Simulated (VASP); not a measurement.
# CsIrO3 (Pm-3m) in VASP: a series of runs

The runs below take CsIrO3 through single point, with PBEsol.

Everything below comes from runs of VASP 6.6.1. Logs are shortened: lines on timing, memory, paths and dates and some standing lists are left out, and cuts for length are marked.

### 1 The cell of the first run

Symmetry: Pm-3m, No. 221, cubic system. Conventional cell: a = 3.955 Å, b = 3.955 Å, c = 3.955 Å, α = 90.00°, β = 90.00°, γ = 90.00°. Cs (site symmetry m-3m) has 12 O at 2.80 Å and 8 Ir at 3.42 Å within 3.7 Å. Within 2.6 Å of Ir (site symmetry m-3m) lie 6 O at 1.98 Å. O (site symmetry 4/mmm) has 2 Ir at 1.98 Å within 2.6 Å.

### 2 Single point, PBEsol

INCAR reads:

```
PREC = Accurate
ENCUT = 520
EDIFF = 1E-7
ISMEAR = 1
SIGMA = 0.1
LREAL = F
LASPH = T
NELM = 100
ALGO = Normal
ISIF = 2
LWAVE = F
LCHARG = F
GGA = PS
NBANDS = 26
```

KPOINTS reads:

```
regular mesh
0
Gamma
  6 6 6
```

POSCAR reads:

```
CsIrO3
1.0
    3.9546613154      0.0000000000      0.0000000000
    0.0000000000      3.9546613154      0.0000000000
    0.0000000000      0.0000000000      3.9546613154
Cs Ir O
1 1 3
Direct
    0.0000000000      0.0000000000      0.0000000000
    0.5000000000      0.5000000000      0.5000000000
    0.5000000000      0.5000000000      0.0000000000
    0.5000000000      0.0000000000      0.5000000000
    0.0000000000      0.5000000000      0.5000000000
```

Potentials or basis: VASP PAW PBE potentials, release 64 (Cs_sv, Ir, O).

Launch:

```
$ cat potpaw_PBE.64/Cs_sv/POTCAR potpaw_PBE.64/Ir/POTCAR potpaw_PBE.64/O/POTCAR > POTCAR
$ mpirun -np 1 vasp_std > vasp.out
```

OUTCAR:

```text
PREC = Accurate
   ENCUT = 520
   EDIFF = 1E-7
   ISMEAR = 1
   LREAL = F
   LASPH = T
   NELM = 100
   ISIF = 2
   GGA = PS

 ion  position               nearest neighbor table
   1  0.000  0.000  0.000-
   2  0.500  0.500  0.500-   3 1.98   4 1.98   5 1.98   3 1.98   4 1.98   5 1.98
   3  0.500  0.500  0.000-   2 1.98   2 1.98
   4  0.500  0.000  0.500-   2 1.98   2 1.98
   5  0.000  0.500  0.500-   2 1.98   2 1.98

  LATTYP: Found a simple cubic cell.
 ALAT       =     3.9546613154

  Lattice vectors:

 A1 = (   3.9546613154,   0.0000000000,   0.0000000000)
 A2 = (   0.0000000000,   3.9546613154,   0.0000000000)
 A3 = (   0.0000000000,   0.0000000000,   3.9546613154)

Analysis of symmetry for initial positions (statically):
=====================================================================
 Subroutine PRICEL returns:
 Original cell was already a primitive cell.

 Routine SETGRP: Setting up the symmetry group for a
 simple cubic supercell.

 Subroutine GETGRP returns: Found 48 space group operations
 (whereof 48 operations were pure point group operations)
 out of a pool of 48 trial point group operations.

The static configuration has the point symmetry O_h .

Analysis of symmetry for dynamics (positions and initial velocities):
=====================================================================
 Subroutine PRICEL returns:
 Original cell was already a primitive cell.

 Routine SETGRP: Setting up the symmetry group for a
 simple cubic supercell.

 Subroutine GETGRP returns: Found 48 space group operations
 (whereof 48 operations were pure point group operations)
 out of a pool of 48 trial point group operations.

The dynamic configuration has the point symmetry O_h .

 Subroutine INISYM returns: Found 48 space group operations
 (whereof 48 operations are pure point group operations),
 and found     1 'primitive' translations

----------------------------------------------------------------------------------------

[... 86 lines left out ...]
   ICHARG =      2    charge: 1-file 2-atom 10-const
   ISPIN  =      1    spin polarized calculation?
   LNONCOLLINEAR =      F non collinear calculations
   LSORBIT =      F    spin-orbit coupling
   LASPH  =      T    aspherical Exc in radial PAW
   ENCUT  =  520.0 eV  38.22 Ry    6.18 a.u.   7.35  7.35  7.35*2*pi/ulx,y,z
   NELM   =    100;   NELMIN=  2; NELMDL= -5     # of ELM steps
   EDIFF  = 0.1E-06   stopping-criterion for ELM
   LREAL  =      F    real-space projection
   EDIFFG = 0.1E-05   stopping-criterion for IOM
   NSW    =      0    number of steps for IOM
   IBRION =     -1    ionic relax: 0-MD 1-quasi-New 2-CG
   NFREE  =      0    steps in history (QN), initial steepest desc. (CG)
   ISIF   =      2    stress and relaxation
   ISYM   =      2    0-nonsym 1-usesym 2-fastsym
   POTIM  = 0.5000    time-step for ionic-motion
   TEBEG  =    0.0;   TEEND  =   0.0 temperature during run
   PSTRESS=    0.0 pullay stress
   NELECT =      36.0000    total number of electrons
   NUPDOWN=      -1.0000    fix difference up-down
   EMIN   =  10.00;   EMAX   =-10.00  energy-range for DOS
   EFERMI =   0.00;   METHOD = LEGACY
   ISMEAR =     1;   SIGMA  =   0.10  broadening in eV -4-tet -1-fermi 0-gaus
   EFERMI_NEDOS =   21; number of points for ismear=-14 and -15
   IALGO  =     38    algorithm
   IMIX   =      4    mixing-type and parameters
     AMIX     =   0.40;   BMIX     =  1.00
     AMIX_MAG =   1.60;   BMIX_MAG =  1.00
  volume/ion in A,a.u.               =      12.37        83.47
  Fermi-wavevector in a.u.,A,eV,Ry     =   1.366888  2.583044 25.420904  1.868384
  Thomas-Fermi vector in A             =   2.492989
   LORBIT       =      0    0 simple, 1 ext, 2 COOP (PROOUT), +10 PAW based schemes
   GGA     = PS    functional components
   LHFCALC =     F    Hartree Fock is set to
   AEXX    =    0.0000 exact exchange contribution
   IVDW    =     0    specifies the selected vdW correction
   LEPSILON=     F    determine dielectric tensor
   LRPA    =     F    only Hartree local field effects (RPA)
 non-spin polarized calculation
 Methfessel and Paxton  Order N= 1 SIGMA  =   0.10
  energy-cutoff  :      520.00
  volume of cell :       61.85
 maximum number of plane-waves:      1743
 NGX is ok and might be reduce to    30
   NGX = 15   NGY = 15   NGZ = 15

 number of electron      35.9999986 magnetization

 Free energy of the ion-electron system (eV)
  ---------------------------------------------------
  ext. energy  EPLUGINS =         0.00000000
  ---------------------------------------------------
  free energy    TOTEN  =       -29.96504647 eV

  energy without entropy =      -29.96750935  energy(sigma->0) =      -29.96586743

 E-fermi :   5.1063     XC(G=0): -12.1867

 val. band max:        5.0532361399   @ k =   0.5000   0.3333   0.0000
 cond. band min:       5.1190038561   @ k =   0.5000   0.1667   0.1667
 fundamental gap:      0.0657677162
 Fermi energy:         5.1062684506

 k-point     1 :       0.0000    0.0000    0.0000
  band No.  band energies     occupation
      1     -15.8517      2.00000
      2     -13.4871      2.00000
      3     -13.4871      2.00000
      4     -12.6397      2.00000
      5      -2.3314      2.00000
      6      -2.3314      2.00000
[... 569 lines left out ...]
     25      17.4418      0.00000
     26      17.6685      0.00000

------------------------ aborting loop because EDIFF is reached ----------------------------------------

  FORCE on cell =-STRESS in cart. coord.  units (eV):
  Direction    XX          YY          ZZ          XY          YZ          ZX
  --------------------------------------------------------------------------------------
  -------------------------------------------------------------------------------------
  Total        3.8914932      3.8914932      3.8914932      0.0000000      0.0000000     -0.0000000
  in kB      100.8089223    100.8089223    100.8089223      0.0000000      0.0000000     -0.0000000
  external PRESSURE =     100.8089223 kB  Pullay stress =       0.0000000 kB

 VOLUME and BASIS-vectors are now :
 -----------------------------------------------------------------------------
  energy-cutoff  :      520.00
  volume of cell :       61.85
      direct lattice vectors                 reciprocal lattice vectors
     3.954661315  0.000000000  0.000000000     0.252866155  0.000000000  0.000000000
     0.000000000  3.954661315  0.000000000     0.000000000  0.252866155  0.000000000
     0.000000000  0.000000000  3.954661315     0.000000000  0.000000000  0.252866155

 POSITION                                       TOTAL-FORCE (eV/Angst)
 -----------------------------------------------------------------------------------
      0.00000      0.00000      0.00000         0.000000      0.000000      0.000000
      1.97733      1.97733      1.97733         0.000000      0.000000      0.000000
      1.97733      1.97733      0.00000         0.000000      0.000000      0.000000
      1.97733      0.00000      1.97733         0.000000      0.000000      0.000000
      0.00000      1.97733      1.97733         0.000000      0.000000      0.000000
 -----------------------------------------------------------------------------------
    total drift:                                0.000000      0.000000     -0.000000

  FREE ENERGIE OF THE ION-ELECTRON SYSTEM (eV)
  ---------------------------------------------------
  free  energy   TOTEN  =       -29.9650464722 eV

  energy  without entropy=      -29.9675093453  energy(sigma->0) =      -29.96586743
```

stdout:

```text
POSCAR found type information on POSCAR CsIrO
 POSCAR found :  3 types and       5 ions
 scaLAPACK will be used
 -----------------------------------------------------------------------------
|                                                                             |
|                                                                             |
|     You enforced a specific xc type in the INCAR file but a different       |
|     I HOPE YOU KNOW WHAT YOU ARE DOING!                                     |
|                                                                             |
 -----------------------------------------------------------------------------

 LDA part: xc-table for (Slater+PW92), standard interpolation
 POSCAR, INCAR and KPOINTS ok, starting setup
 FFT: planning ... GRIDC
 FFT: planning ... GRID_SOFT
 FFT: planning ... GRID
 WAVECAR not read
 entering main loop
```

It took 16 s on 1 thread of Intel Xeon 6975P-C (Granite Rapids), shared host; peak memory 0.19 GiB.

What came out:

| Item | Value |
| --- | --- |
| Free energy | -29.9650 eV |
| Pressure | 10.1 GPa |
| Band gap on the k mesh | zero (bands 18 and 19 overlap by 2.49 eV) |

Levels at points of the mesh, in eV from the Fermi level:
| k point | band 14 | band 15 | band 16 | band 17 | band 18 | band 19 | band 20 | band 21 | band 22 | band 23 |
| --- | --- | --- | --- | --- | --- | --- | --- | --- | --- | --- |
| (0.00, 0.00, 0.00) | -2.76 | -2.76 | -2.76 | -1.29 | -1.29 | -1.29 | -0.56 | -0.56 | 5.68 | 5.68 |
| (0.50, 0.00, 0.00) | -3.37 | -3.31 | -2.74 | -2.74 | -0.55 | 0.09 | 0.09 | 2.45 | 7.64 | 8.55 |
| (0.50, 0.50, 0.00) | -1.69 | -1.54 | -1.54 | -0.09 | -0.09 | 0.46 | 0.77 | 5.97 | 8.37 | 9.17 |
| (0.50, 0.50, 0.50) | -1.64 | -1.64 | -1.64 | 1.20 | 1.20 | 1.20 | 5.97 | 5.97 | 6.92 | 6.92 |

Caveat: the cell stands under pressure; the PAW data sets were made with another functional, which shifts forces and pressure a little; spin-orbit coupling is left out, which moves the levels of the heavy elements.

### 3 Single point, PBEsol

This run uses another cell than the first one, of 12.61 Å³/atom.

INCAR reads:

```
SYSTEM = CsIrO3
PREC = Accurate ; ENCUT = 520
EDIFF = 1E-6 ; ISMEAR = 1
SIGMA = 0.1 ; LREAL = .False.
LASPH = .True. ; NELM = 60
ALGO = Normal ; ISIF = 2
LWAVE = .False. ; LCHARG = .False.
GGA = PS ; NBANDS = 26
```

KPOINTS reads:

```
Automatic mesh
0
Gamma
  6 6 6
  0 0 0
```

POSCAR, as its differences from that of step 2:

```diff
@@ -2,5 +2,5 @@
 1.0
-    3.9546613154      0.0000000000      0.0000000000
-    0.0000000000      3.9546613154      0.0000000000
-    0.0000000000      0.0000000000      3.9546613154
+    3.9797564367      0.0000000000      0.0000000000
+    0.0000000000      3.9797564367      0.0000000000
+    0.0000000000      0.0000000000      3.9797564367
 Cs Ir O
```

Potentials or basis: VASP PAW PBE potentials, release 64 (Cs_sv, Ir, O).

Launch:

```
$ cat potpaw_PBE.64/Cs_sv/POTCAR potpaw_PBE.64/Ir/POTCAR potpaw_PBE.64/O/POTCAR > POTCAR
$ mpirun -np 1 vasp_std > vasp.out
```

It took 14 s on 1 thread of Intel Xeon 6975P-C (Granite Rapids), shared host; peak memory 0.19 GiB.

The run converged. Its results:

```
Free energy            : -30.0257 eV
Pressure               : 6.0 GPa
Band gap on the k mesh : zero (bands 18 and 19 overlap by 2.43 eV)
```

Levels at points of the mesh, in eV from the Fermi level:
```
           k point  band 15  band 16  band 17  band 18  band 19  band 20  band 21  band 22
(0.00, 0.00, 0.00)    -2.66    -2.66    -1.27    -1.27    -1.27    -0.61    -0.61     5.67
(0.50, 0.00, 0.00)    -3.22    -2.65    -2.65    -0.60     0.09     0.09     2.33     7.65
(0.50, 0.50, 0.00)    -1.52    -1.52    -0.08    -0.08     0.44     0.68     5.81     8.32
(0.50, 0.50, 0.50)    -1.56    -1.56     1.16     1.16     1.16     5.81     5.81     6.91
```

Caveat: the cell stands under pressure; the PAW data sets were made with another functional, which shifts forces and pressure a little; spin-orbit coupling is left out, which moves the levels of the heavy elements.

### 4 Single point, PBEsol

This run uses another cell than the first one, of 12.48 Å³/atom.

INCAR reads:

```
ALGO     = Normal         # electronic algorithm
EDIFF    = 1E-6           # SCF threshold, eV
ENCUT    = 520            # plane-wave cutoff, eV
GGA      = PS             # functional
ISIF     = 2              # what is computed and relaxed
ISMEAR   = 1              # smearing method
LASPH    = T              # aspherical terms in the spheres
LCHARG   = F              # write CHGCAR
LREAL    = F              # projectors in reciprocal space
LWAVE    = F              # write WAVECAR
NBANDS   = 26             # bands
NELM     = 100            # most SCF steps
PREC     = Accurate       # precision mode
SIGMA    = 0.1            # smearing width, eV
```

KPOINTS reads:

```
k-points
0
Gamma
  6 6 6
```

POSCAR, as its differences from that of step 3:

```diff
@@ -2,5 +2,5 @@
 1.0
-    3.9797564367      0.0000000000      0.0000000000
-    0.0000000000      3.9797564367      0.0000000000
-    0.0000000000      0.0000000000      3.9797564367
+    3.9668793980      0.0000000000      0.0000000000
+    0.0000000000      3.9668793980      0.0000000000
+    0.0000000000      0.0000000000      3.9668793980
 Cs Ir O
```

Launch:

```
$ cat potpaw_PBE.64/Cs_sv/POTCAR potpaw_PBE.64/Ir/POTCAR potpaw_PBE.64/O/POTCAR > POTCAR
$ mpirun -np 1 vasp_std > vasp.out
```

It took 14 s on 1 thread of Intel Xeon 6975P-C (Granite Rapids), shared host; peak memory 0.18 GiB.

It converged, with:

```
Free energy            : -29.9982 eV
Pressure               : 8.0 GPa
Band gap on the k mesh : zero (bands 18 and 19 overlap by 2.46 eV)
```

Levels at points of the mesh, in eV from the Fermi level:
| k point | band 14 | band 15 | band 16 | band 17 | band 18 | band 19 | band 20 | band 21 | band 22 | band 23 |
| --- | --- | --- | --- | --- | --- | --- | --- | --- | --- | --- |
| (0.00, 0.00, 0.00) | -2.71 | -2.71 | -2.71 | -1.28 | -1.28 | -1.28 | -0.59 | -0.59 | 5.71 | 5.71 |
| (0.50, 0.00, 0.00) | -3.31 | -3.26 | -2.69 | -2.69 | -0.58 | 0.09 | 0.09 | 2.39 | 7.65 | 8.53 |
| (0.50, 0.50, 0.00) | -1.65 | -1.53 | -1.53 | -0.08 | -0.08 | 0.45 | 0.72 | 5.89 | 8.35 | 9.16 |
| (0.50, 0.50, 0.50) | -1.60 | -1.60 | -1.60 | 1.18 | 1.18 | 1.18 | 5.89 | 5.89 | 6.91 | 6.91 |

Caveat: the cell stands under pressure; the PAW data sets were made with another functional, which shifts forces and pressure a little; spin-orbit coupling is left out, which moves the levels of the heavy elements.

### 5 Single point, PBEsol

This run uses another cell than the first one, of 12.88 Å³/atom.

INCAR reads:

```
  PREC = Accurate
  ENCUT = 520
  EDIFF = 1E-7
  ISMEAR = 1
  SIGMA = 0.1
  LREAL = False
  LASPH = True
  NELM = 80
  ALGO = Normal
  ISIF = 2
  LWAVE = False
  LCHARG = True
  GGA = PS
  LELF = True
  LVHAR = True
  NBANDS = 26
```

KPOINTS reads:

```
Automatic mesh
0
Gamma
  6 6 6
```

POSCAR, as its differences from that of step 4:

```diff
@@ -2,5 +2,5 @@
 1.0
-    3.9668793980      0.0000000000      0.0000000000
-    0.0000000000      3.9668793980      0.0000000000
-    0.0000000000      0.0000000000      3.9668793980
+    4.0087297995      0.0000000000      0.0000000000
+    0.0000000000      4.0087297995      0.0000000000
+    0.0000000000      0.0000000000      4.0087297995
 Cs Ir O
```

Launch:

```
$ cat potpaw_PBE.64/Cs_sv/POTCAR potpaw_PBE.64/Ir/POTCAR potpaw_PBE.64/O/POTCAR > POTCAR
$ mpirun -np 1 vasp_std > vasp.out
```

Run time: 18 s. Hardware: 1 thread of Intel Xeon 6975P-C (Granite Rapids), shared host; peak memory 0.19 GiB.

The run converged. Its results:

- Free energy: -30.0612 eV
- Pressure: 1.9 GPa
- Band gap on the k mesh: zero (bands 18 and 19 overlap by 2.37 eV)

Levels at points of the mesh, in eV from the Fermi level:
```csv
k point,band 14,band 15,band 16,band 17,band 18,band 19,band 20,band 21,band 22,band 23
"(0.00, 0.00, 0.00)",-2.54,-2.54,-2.54,-1.25,-1.25,-1.25,-0.65,-0.65,5.45,5.82
"(0.50, 0.00, 0.00)",-3.12,-3.10,-2.54,-2.54,-0.64,0.10,0.10,2.20,7.67,8.44
"(0.50, 0.50, 0.00)",-1.53,-1.49,-1.49,-0.07,-0.07,0.43,0.60,5.63,8.26,9.12
"(0.50, 0.50, 0.50)",-1.49,-1.49,-1.49,1.12,1.12,1.12,5.63,5.63,6.91,6.91
```

Caveat: the PAW data sets were made with another functional, which shifts forces and pressure a little; spin-orbit coupling is left out, which moves the levels of the heavy elements.

### 6 Single point, PBEsol

This run uses another cell than the first one, of 12.74 Å³/atom.

INCAR reads:

```
SYSTEM = CsIrO3
  PREC = Accurate
  ENCUT = 520
  EDIFF = 1E-6
  ISMEAR = 1
  SIGMA = 0.1
  LREAL = .FALSE.
  LASPH = .TRUE.
  NELM = 100
  ALGO = Normal
  ISIF = 2
  LWAVE = .FALSE.
  LCHARG = .TRUE.
  GGA = PS
  LELF = .TRUE.
  LVHAR = .TRUE.
  NBANDS = 26
```

KPOINTS reads:

```
Automatic mesh
0
G
  6 6 6
  0 0 0
```

POSCAR, as its differences from that of step 5:

```diff
@@ -2,5 +2,5 @@
 1.0
-    4.0087297995      0.0000000000      0.0000000000
-    0.0000000000      4.0087297995      0.0000000000
-    0.0000000000      0.0000000000      4.0087297995
+    3.9935943906      0.0000000000      0.0000000000
+    0.0000000000      3.9935943906      0.0000000000
+    0.0000000000      0.0000000000      3.9935943906
 Cs Ir O
```

Potentials or basis: VASP PAW PBE potentials, release 64 (Cs_sv, Ir, O).

Launch:

```
$ cat potpaw_PBE.64/Cs_sv/POTCAR potpaw_PBE.64/Ir/POTCAR potpaw_PBE.64/O/POTCAR > POTCAR
$ mpirun -np 1 vasp_std > vasp.out
```

Run time: 15 s. Hardware: 1 thread of Intel Xeon 6975P-C (Granite Rapids), shared host; peak memory 0.18 GiB.

The run converged. Its results:

```yaml
Free_energy: -30.0468 eV
Pressure: 4.0 GPa
Band_gap_on_the_k_mesh: zero (bands 18 and 19 overlap by 2.40 eV)
```

Levels at points of the mesh, in eV from the Fermi level:
```tsv
k point	band 16	band 17	band 18	band 19	band 20	band 21
(0.00, 0.00, 0.00)	-2.60	-1.26	-1.26	-1.26	-0.63	-0.63
(0.50, 0.00, 0.00)	-2.59	-2.59	-0.62	0.09	0.09	2.27
(0.50, 0.50, 0.00)	-1.50	-0.08	-0.08	0.44	0.64	5.72
(0.50, 0.50, 0.50)	-1.53	1.14	1.14	1.14	5.72	5.72
```

Caveat: the cell stands under pressure; the PAW data sets were made with another functional, which shifts forces and pressure a little; spin-orbit coupling is left out, which moves the levels of the heavy elements.

### 7 Summary

| cell | gap on the mesh (eV) | pressure (GPa) |
| --- | --- | --- |
| a = 3.955 Å, 5 atoms | none | 10.1 |
| a = 3.980 Å, 5 atoms | none | 6.0 |
| a = 3.967 Å, 5 atoms | none | 8.0 |
| a = 4.009 Å, 5 atoms | none | 1.9 |
| a = 3.994 Å, 5 atoms | none | 4.0 |

Alike in all rows: task single point; level PBEsol; potentials or basis VASP PAW PBE potentials, release 64 (Cs_sv, Ir, O); no spin polarisation; k mesh 6 × 6 × 6; cutoff (eV) 520; smearing methfessel-paxton 0.1 eV.

Caveats: the PAW data sets were made with another functional, which shifts forces and pressure a little; spin-orbit coupling is left out, which moves the levels of the heavy elements; the cell stands under pressure (at least some runs).

Total energies depend on the potentials used, so only differences within one code and one set of settings carry meaning.

The gap in the log of VASP goes by the Fermi energy; the results here count the filled bands.